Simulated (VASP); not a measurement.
**A single sheet of Bi2Te2PbS2: what the settings do to the level below the vacuum**

Aim: find which settings matter for a slab model of a single sheet of Bi2Te2PbS2, and what they cost.

Main program and level: VASP 6.6.1; PBEsol; plane waves and PAW (Te, Bi, S, Pb), in the first sound run; inputs show where later runs differ.

This is a report of a sequence of runs, with most program output left out.

### Step 1. The structure

The cell holds 7 atoms: 2 Te, 2 Bi, 2 S and 1 Pb. Cell: a = 4.270 Å, b = 4.270 Å, c = 25.454 Å, α = 90.0°, β = 90.0°, γ = 120.0°. It derives from Bi2Te2PbS2 (Aleksite 7 layer). 1 sheet cut from a layered arrangement of the crystal. Vacuum lies along c.

Coordinates:

```xyz
7
Lattice="4.2701 0.0000 0.0000 -2.1351 3.6980 0.0000 0.0000 0.0000 25.4540" Properties=species:S:1:pos:R:3
Te    2.1351    1.2327   17.9540
Te    2.1351    1.2327    7.5000
Bi    0.0000    0.0000   16.1733
Bi    0.0000    2.4653    9.2807
S     0.0000    2.4653   14.4241
S     0.0000    0.0000   11.0299
Pb    2.1351    1.2327   12.7270
```

### Step 2. The base run

The base run sets the number that all others are held against.

INCAR

```
SYSTEM = Bi2Te2PbS2
PREC = Normal
ENCUT = 350
EDIFF = 1E-06
NELM = 120
ISMEAR = 0
SIGMA = 0.05
LREAL = .FALSE.
ALGO = Normal
GGA = PS
NBANDS = 26
LORBIT = 11
LWAVE = .FALSE.
LCHARG = .FALSE.
KPAR = 4
IDIPOL = 3
LDIPOL = .TRUE.
DIPOL = 0.5 0.5 0.5
LVHAR = .TRUE.
LVACPOTAV = .TRUE.
NEDOS = 1500
```

POSCAR

```
Bi2Te2PbS2
1.0
    4.2701000000      0.0000000000      0.0000000000
   -2.1350500000      3.6980150770      0.0000000000
    0.0000000000      0.0000000000     25.4540012116
Te Bi S Pb
2 2 2 1
Direct
    0.6666666670      0.3333333330      0.7053508430
    0.6666666670      0.3333333330      0.2946491570
    0.0000000000      0.0000000000      0.6353922640
    0.3333333330      0.6666666670      0.3646077360
    0.3333333330      0.6666666670      0.5666720770
    0.0000000000      0.0000000000      0.4333279230
    0.6666666670      0.3333333330      0.5000000000
```

KPOINTS

```
Automatic mesh
0
Gamma
9 9 1
0 0 0
```

PAW data sets: Te, Bi, S and Pb (PBE family, release 64).

Command:

```bash
> mpirun -np 4 vasp_std
```

The job ended after 17 s (4 MPI ranks of AMD EPYC 7R43, shared host; peak memory 0.94 GiB; 66 s of CPU time).

The gap is read on the k-mesh alone, so it is an upper bound where the band edges lie off the mesh. The PAW data sets were made with PBE, which is usual practice but a small mismatch for other functionals. The data sets Bi and Pb keep the semicore shell frozen, which is cheaper and a little less accurate.

Numbers from this step:

| Property | Result |
| --- | --- |
| electronic cycles | 24 |
| electrons | 38 |
| free energy (TOTEN) | -30.78 eV |
| Fermi energy | -0.1941 eV |
| labelled metallic, from the levels on this mesh | no |
| dipole moment | 0, 0, -2.00e-6 e·Å |
| vacuum levels | 5.179, 5.179 eV |
| ionisation potentials of the upper and lower face | 5.599, 5.599 eV |
| electron affinities of the upper and lower face | 4.682, 4.682 eV |
| highest filled level below the vacuum | 5.599 eV |
| gap on the k-mesh | 0.9163 eV |
| least direct gap on the k-mesh | 1.040 eV |

Zero at the Fermi level. Table of planar average of the electrostatic potential by height:

```tsv
height (Å)	planar average of the electrostatic potential (eV)
0.0	5.37
0.5	5.37
1.0	5.37
1.5	5.37
2.0	5.37
2.5	5.37
3.0	5.37
3.5	5.37
4.0	5.37
4.5	5.36
5.0	5.33
5.5	5.21
6.0	4.70
6.5	2.68
7.0	-5.41
7.5	-10.7
8.0	-6.93
8.5	-3.99
9.0	-8.11
9.5	-8.14
10.0	-3.17
10.5	-1.92
11.0	-5.97
11.5	-2.81
12.0	-2.21
12.5	-4.83
13.0	-4.67
13.5	-1.95
14.0	-3.23
14.5	-5.87
15.0	-1.58
15.5	-3.68
16.0	-8.41
16.5	-7.80
17.0	-3.81
17.5	-7.54
18.0	-10.6
18.5	-4.54
19.0	3.05
19.5	4.78
20.0	5.23
20.5	5.34
21.0	5.37
21.5	5.37
22.0	5.37
22.5	5.37
23.0	5.37
23.5	5.37
24.0	5.37
24.5	5.37
25.0	5.37
```

Density of states in the PAW spheres, an atom over height of the layer and energy from the Fermi level.

Ten even steps from '_' (0.00 states/eV) to '@' (1.51 states/eV), each cell a mean:
```
______________
______________
++::++::++::++
==..--..--..==
**::==::==::**
==::--::--::==
--::--::--::--
::----::----::
::--==..==--::
..----..----..
..::::..::::..
..::......::..
__..........__
______________
______________
______________
______________
______________
______..______
______--______
______@@______
______##______
```
Columns: height of the layer (Å) from 7.5 to 18; rows upwards: energy from the Fermi level (eV) from -7.9 to 0.5.

Force by atom:

```tsv
atom	x (eV/Å)	y (eV/Å)	z (eV/Å)	size
Te1	0.000	0.000	-0.168	0.168
Te2	0.000	0.000	0.168	0.168
Bi3	0.000	0.000	-0.037	0.037
Bi4	0.000	0.000	0.037	0.037
S5	0.000	0.000	0.006	0.006
S6	0.000	0.000	-0.006	0.006
Pb7	0.000	0.000	0.000	0.000
```

The highest filled level lies 5.60 eV below the vacuum at the upper face.

Only the dipole across the slab is computed (IDIPOL = 3); zeros along the plane are no results.

The map of layer states is cut here 0.5 eV above the Fermi level, so it leaves out the states above that.

### Step 3. Another mesh, mesh points along a 3, k-mesh 3×3×1

The mesh decides how well the Fermi level or the band edge is found.

Changes to INCAR since step 2:

```diff
@@ -14,3 +14,3 @@
 LCHARG = .FALSE.
-KPAR = 4
+NCORE = 4
 IDIPOL = 3
@@ -20,2 +20 @@
 LVACPOTAV = .TRUE.
-NEDOS = 1500
```

POSCAR is that of step 2.

KPOINTS

```
Automatic mesh
0
Gamma
3 3 1
0 0 0
```

Command:

```bash
> mpirun -np 4 vasp_std
```

Wall time 5.2 s (4 MPI ranks); peak memory 0.42 GiB.

A gap read on the k-mesh alone can miss the band edges.

This step gave:

```yaml
electronic_cycles: 23
free_energy_toten: -30.63 eV
fermi_energy: -0.1767 eV
vacuum_levels: 5.173, 5.173 eV
ionisation_potentials_of_the_upper_and_lower_face: 5.586, 5.586 eV
electron_affinities_of_the_upper_and_lower_face: 4.661, 4.661 eV
highest_filled_level_below_the_vacuum: 5.586 eV
gap_on_the_k_mesh: 0.9251 eV
least_direct_gap_on_the_k_mesh: 1.048 eV
```

Force by atom:

```tsv
atom	x (eV/Å)	y (eV/Å)	z (eV/Å)	size
Te1	0.000	0.000	-0.428	0.428
Te2	0.000	0.000	0.428	0.428
Bi3	0.000	0.000	0.269	0.269
Bi4	0.000	0.000	-0.269	0.269
S5	0.000	0.000	-0.029	0.029
S6	0.000	0.000	0.029	0.029
Pb7	0.000	0.000	0.000	0.000
```

Against the base run its depth below the vacuum changes by -0.01 eV and the energy by +21.2 meV an atom.

### Step 4. Another mesh, mesh points along a 6, k-mesh 6×6×1

Changes to INCAR since step 3:

```diff
@@ -14,3 +14,3 @@
 LCHARG = .FALSE.
-NCORE = 4
+KPAR = 4
 IDIPOL = 3
```

POSCAR is that of step 3.

KPOINTS

```
Automatic mesh
0
Gamma
6 6 1
0 0 0
```

Command:

```bash
> mpirun -np 4 vasp_std
```

Elapsed: 12 s, on 4 MPI ranks; peak memory 0.9 GiB; 47 s of CPU time.

Against the base run its depth below the vacuum changes by +0.00 eV and the energy by -0.3 meV an atom.

### Step 5. Another mesh, mesh points along a 12, k-mesh 12×12×1

INCAR is that of step 4.

POSCAR is that of step 4.

KPOINTS

```
Automatic mesh
0
Gamma
12 12 1
0 0 0
```

Command:

```bash
> mpirun -np 4 vasp_std
```

The job ended after 24 s (4 MPI ranks; peak memory 1.1 GiB; 92 s of CPU time).

Against the base run its depth below the vacuum changes by -0.07 eV and the energy by +0.0 meV an atom.

### Step 6. The series together

Times are for 4 MPI ranks of AMD EPYC 7R43, shared host. The runs compared:

```tsv
no.	mesh points along a	highest filled level below the vacuum (eV)	energy at zero smearing (eV)	time	memory (GiB)
1	3	5.586	-30.63	5.2 s	0.42
2	6	5.602	-30.78	12 s	0.9
3	12	5.524	-30.78	24 s	1.1
```

### Step 7. Another vacuum, vacuum width 5

Too little vacuum lets the faces of neighbouring images overlap, and too much only costs plane waves.

INCAR is that of step 5.

POSCAR

```
Bi2Te2PbS2
1.0
    4.2701000000      0.0000000000      0.0000000000
   -2.1350500000      3.6980150770      0.0000000000
    0.0000000000      0.0000000000     15.4540012131
Te Bi S Pb
2 2 2 1
Direct
    0.6666666670      0.3333333330      0.8382295973
    0.6666666670      0.3333333330      0.1617704027
    0.0000000000      0.0000000000      0.7230021083
    0.3333333330      0.6666666670      0.2769978917
    0.3333333330      0.6666666670      0.6098143520
    0.0000000000      0.0000000000      0.3901856480
    0.6666666670      0.3333333330      0.5000000000
```

KPOINTS

```
Automatic mesh
0
Gamma
9 9 1
0 0 0
```

Command:

```bash
> mpirun -np 4 vasp_std
```

Elapsed: 8.2 s, on 4 MPI ranks; peak memory 0.69 GiB; 30 s of CPU time.

This step gave:

```
electronic cycles              : 17
free energy (TOTEN)            : -30.79 eV
Fermi energy                   : 3.165 eV
dipole moment                  : 0, 0, -3.00e-6 e·Å
gap on the k-mesh              : 0.9517 eV
least direct gap on the k-mesh : 1.157 eV
```

Force by atom:

```tsv
atom	x (eV/Å)	y (eV/Å)	z (eV/Å)	size
Te1	0.000	0.000	-0.144	0.144
Te2	0.000	0.000	0.144	0.144
Bi3	0.000	0.000	-0.042	0.042
Bi4	0.000	0.000	0.042	0.042
S5	0.000	0.000	0.004	0.004
S6	0.000	0.000	-0.004	0.004
Pb7	0.000	0.000	0.000	0.000
```

The program found no flat vacuum in this gap and printed no vacuum level, so no level below the vacuum can be given.

### Step 8. Another vacuum, vacuum width 8

INCAR is that of step 7.

POSCAR

```
Bi2Te2PbS2
1.0
    4.2701000000      0.0000000000      0.0000000000
   -2.1350500000      3.6980150770      0.0000000000
    0.0000000000      0.0000000000     18.4540012131
Te Bi S Pb
2 2 2 1
Direct
    0.6666666670      0.3333333330      0.7832448392
    0.6666666670      0.3333333330      0.2167551608
    0.0000000000      0.0000000000      0.6867494649
    0.3333333330      0.6666666670      0.3132505351
    0.3333333330      0.6666666670      0.5919622313
    0.0000000000      0.0000000000      0.4080377687
    0.6666666670      0.3333333330      0.5000000000
```

KPOINTS is that of step 7.

Command:

```bash
> mpirun -np 4 vasp_std
```

It took 9.2 s on 4 MPI ranks; peak memory 0.75 GiB.

The program found no flat vacuum in this gap and printed no vacuum level, so no level below the vacuum can be given.

### Step 9. Another vacuum, vacuum width 24

INCAR is that of step 8.

POSCAR

```
Bi2Te2PbS2
1.0
    4.2701000000      0.0000000000      0.0000000000
   -2.1350500000      3.6980150770      0.0000000000
    0.0000000000      0.0000000000     34.4540012131
Te Bi S Pb
2 2 2 1
Direct
    0.6666666670      0.3333333330      0.6517095380
    0.6666666670      0.3333333330      0.3482904620
    0.0000000000      0.0000000000      0.6000253884
    0.3333333330      0.6666666670      0.3999746116
    0.3333333330      0.6666666670      0.5492561406
    0.0000000000      0.0000000000      0.4507438594
    0.6666666670      0.3333333330      0.5000000000
```

KPOINTS is that of step 8.

Command:

```bash
> mpirun -np 4 vasp_std
```

The job ended after 22 s (4 MPI ranks; peak memory 1.2 GiB).

Against the base run its depth below the vacuum changes by +0.00 eV and the energy by -0.0 meV an atom.

### Step 10. The series together

Times are for 4 MPI ranks of AMD EPYC 7R43, shared host. The runs compared:

```tsv
no.	vacuum width	electronic cycles	gap on the k-mesh (eV)	least direct gap on the k-mesh (eV)	time	memory (GiB)
1	5	17	0.9517	1.157	8.2 s	0.69
2	8	16	0.9185	1.046	9.2 s	0.75
3	24	23	0.9162	1.040	22 s	1.2
```

### Step 11. A lower cutoff, ENCUT 210

A lower cutoff is cheaper, and the test is whether a potential difference survives it better than the total energy.

Changes to INCAR since step 9:

```diff
@@ -2,3 +2,3 @@
 PREC = Normal
-ENCUT = 350
+ENCUT = 210
 EDIFF = 1E-06
```

POSCAR

```
Bi2Te2PbS2
1.0
    4.2701000000      0.0000000000      0.0000000000
   -2.1350500000      3.6980150770      0.0000000000
    0.0000000000      0.0000000000     25.4540012116
Te Bi S Pb
2 2 2 1
Direct
    0.6666666670      0.3333333330      0.7053508430
    0.6666666670      0.3333333330      0.2946491570
    0.0000000000      0.0000000000      0.6353922640
    0.3333333330      0.6666666670      0.3646077360
    0.3333333330      0.6666666670      0.5666720770
    0.0000000000      0.0000000000      0.4333279230
    0.6666666670      0.3333333330      0.5000000000
```

KPOINTS is that of step 9.

Command:

```bash
> mpirun -np 4 vasp_std
```

Elapsed: 7.8 s, on 4 MPI ranks; peak memory 0.59 GiB.

Numbers from this step:

| Item | Value |
| --- | --- |
| free energy (TOTEN) | -30.75 eV |
| Fermi energy | -0.1581 eV |
| dipole moment | 0, 0, -5.00e-6 e·Å |
| vacuum levels | 5.163, 5.163 eV |
| ionisation potentials of the upper and lower face | 5.580, 5.580 eV |
| electron affinities of the upper and lower face | 4.667, 4.667 eV |
| highest filled level below the vacuum | 5.580 eV |
| gap on the k-mesh | 0.9131 eV |
| least direct gap on the k-mesh | 1.038 eV |

Against the base run its depth below the vacuum changes by -0.02 eV and the energy by +4.3 meV an atom.

### Step 12. A lower cutoff, ENCUT 280

Changes to INCAR since step 11:

```diff
@@ -2,3 +2,3 @@
 PREC = Normal
-ENCUT = 210
+ENCUT = 280
 EDIFF = 1E-06
```

POSCAR is that of step 11.

KPOINTS is that of step 11.

Command:

```bash
> mpirun -np 4 vasp_std
```

The job ended after 12 s (4 MPI ranks; peak memory 0.77 GiB; 46 s of CPU time).

This step gave:

| Item | Value |
| --- | --- |
| free energy (TOTEN) | -30.77 eV |
| Fermi energy | -0.16 eV |
| dipole moment | 0, 0, 0 e·Å |
| vacuum levels | 5.178, 5.178 eV |
| ionisation potentials of the upper and lower face | 5.597, 5.597 eV |
| electron affinities of the upper and lower face | 4.681, 4.681 eV |
| highest filled level below the vacuum | 5.597 eV |
| gap on the k-mesh | 0.9165 eV |
| least direct gap on the k-mesh | 1.041 eV |

Against the base run its depth below the vacuum changes by -0.00 eV and the energy by +1.0 meV an atom.

### Step 13. Another smearing width, SIGMA 0.02

The width trades sharpness at the Fermi level against the mesh needed.

Changes to INCAR since step 12:

```diff
@@ -2,3 +2,3 @@
 PREC = Normal
-ENCUT = 280
+ENCUT = 350
 EDIFF = 1E-06
@@ -6,3 +6,3 @@
 ISMEAR = 0
-SIGMA = 0.05
+SIGMA = 0.02
 LREAL = .FALSE.
```

POSCAR is that of step 12.

KPOINTS is that of step 12.

Command:

```bash
> mpirun -np 4 vasp_std
```

It took 17 s on 4 MPI ranks; peak memory 0.95 GiB; 64 s of CPU time.

Numbers from this step:

| Item | Value |
| --- | --- |
| electronic cycles | 24 |
| free energy (TOTEN) | -30.78 eV |
| Fermi energy | -0.2859 eV |
| dipole moment | 0, 0, -2.00e-6 e·Å |
| vacuum levels | 5.179, 5.179 eV |
| ionisation potentials of the upper and lower face | 5.599, 5.599 eV |
| electron affinities of the upper and lower face | 4.682, 4.682 eV |
| highest filled level below the vacuum | 5.599 eV |
| gap on the k-mesh | 0.9163 eV |
| least direct gap on the k-mesh | 1.040 eV |

Against the base run its depth below the vacuum changes by +0.00 eV and the energy by +0.0 meV an atom.

### Step 14. Another smearing width, SIGMA 0.4

Changes to INCAR since step 13:

```diff
@@ -6,3 +6,3 @@
 ISMEAR = 0
-SIGMA = 0.02
+SIGMA = 0.4
 LREAL = .FALSE.
```

POSCAR is that of step 13.

KPOINTS is that of step 13.

Command:

```bash
> mpirun -np 4 vasp_std
```

Run time: 17 s. Hardware: 4 MPI ranks; peak memory 0.95 GiB.

This step gave:

```yaml
energy_at_zero_smearing: -30.78 eV
fermi_energy: 0.2873 eV
vacuum_levels: 5.178, 5.178 eV
ionisation_potentials_of_the_upper_and_lower_face: 5.598, 5.598 eV
electron_affinities_of_the_upper_and_lower_face: 4.681, 4.681 eV
highest_filled_level_below_the_vacuum: 5.598 eV
gap_on_the_k_mesh: 0.9172 eV
least_direct_gap_on_the_k_mesh: 1.041 eV
```

Against the base run its depth below the vacuum changes by -0.00 eV and the energy by +0.4 meV an atom.

### Step 15. Another level, functional LDA, disp none

This step: LDA; plane waves and PAW (Te, Bi, S, Pb) (VASP 6.6.1).

Beside the numerical settings stands the choice of exchange and correlation.

Changes to INCAR since step 14:

```diff
@@ -6,6 +6,6 @@
 ISMEAR = 0
-SIGMA = 0.4
+SIGMA = 0.05
 LREAL = .FALSE.
 ALGO = Normal
-GGA = PS
+GGA = CA
 NBANDS = 26
```

POSCAR is that of step 14.

KPOINTS is that of step 14.

Command:

```bash
> mpirun -np 4 vasp_std
```

Wall time 14 s (4 MPI ranks); peak memory 0.86 GiB.

The PAW data sets were made with PBE, though LDA sets exist; this is a small mismatch.

Numbers from this step:

- electronic cycles: 23
- free energy (TOTEN): -32.57 eV
- Fermi energy: -0.3341 eV
- vacuum levels: 5.202, 5.202 eV
- ionisation potentials of the upper and lower face: 5.764, 5.764 eV
- electron affinities of the upper and lower face: 4.894, 4.894 eV
- highest filled level below the vacuum: 5.764 eV
- gap on the k-mesh: 0.87 eV
- least direct gap on the k-mesh: 1.001 eV

Force by atom:

```tsv
atom	x (eV/Å)	y (eV/Å)	z (eV/Å)	size
Te1	0.000	0.000	-0.283	0.283
Te2	0.000	0.000	0.283	0.283
Bi3	0.000	0.000	-0.029	0.029
Bi4	0.000	0.000	0.029	0.029
S5	0.000	0.000	-0.008	0.008
S6	0.000	0.000	0.008	0.008
Pb7	0.000	0.000	0.000	0.000
```

Against the base run its depth below the vacuum changes by +0.17 eV.

### Step 16. Another level, functional PBE, disp none

This step: PBE; plane waves and PAW (Te, Bi, S, Pb) (VASP 6.6.1).

Changes to INCAR since step 15:

```diff
@@ -9,3 +9,3 @@
 ALGO = Normal
-GGA = CA
+GGA = PE
 NBANDS = 26
```

POSCAR is that of step 15.

KPOINTS is that of step 15.

Command:

```bash
> mpirun -np 4 vasp_std
```

It took 17 s on 4 MPI ranks; peak memory 0.95 GiB; 66 s of CPU time.

Against the base run its depth below the vacuum changes by -0.04 eV.

### Step 17. Another level, functional RPBE, disp none

This step: RPBE; plane waves and PAW (Te, Bi, S, Pb) (VASP 6.6.1).

Changes to INCAR since step 16:

```diff
@@ -9,3 +9,3 @@
 ALGO = Normal
-GGA = PE
+GGA = RP
 NBANDS = 26
```

POSCAR is that of step 16.

KPOINTS is that of step 16.

Command:

```bash
> mpirun -np 4 vasp_std
```

It took 17 s on 4 MPI ranks; peak memory 0.96 GiB; 67 s of CPU time.

Against the base run its depth below the vacuum changes by -0.12 eV.

(Continued in part 2 of 2.)

[Lines on the potential files, build, host, timing and source positions are cut from VASP's logs without a mark.]

[Logs are printed without paths, hosts, clocks, repeated set-up lines and the standing remarks that a program may print on its own settings, such as how far it seeks lower states.]

[Hosts, paths, dates, database ids (printed as entryN), source tags and the programs' standing remarks are cut or masked in the printed files.]

[In band tables of VASP the shares of atoms and orbitals are scaled to a sum of 1 inside the atoms' spheres.]

[Runs that stopped without an error message from VASP are left out.]
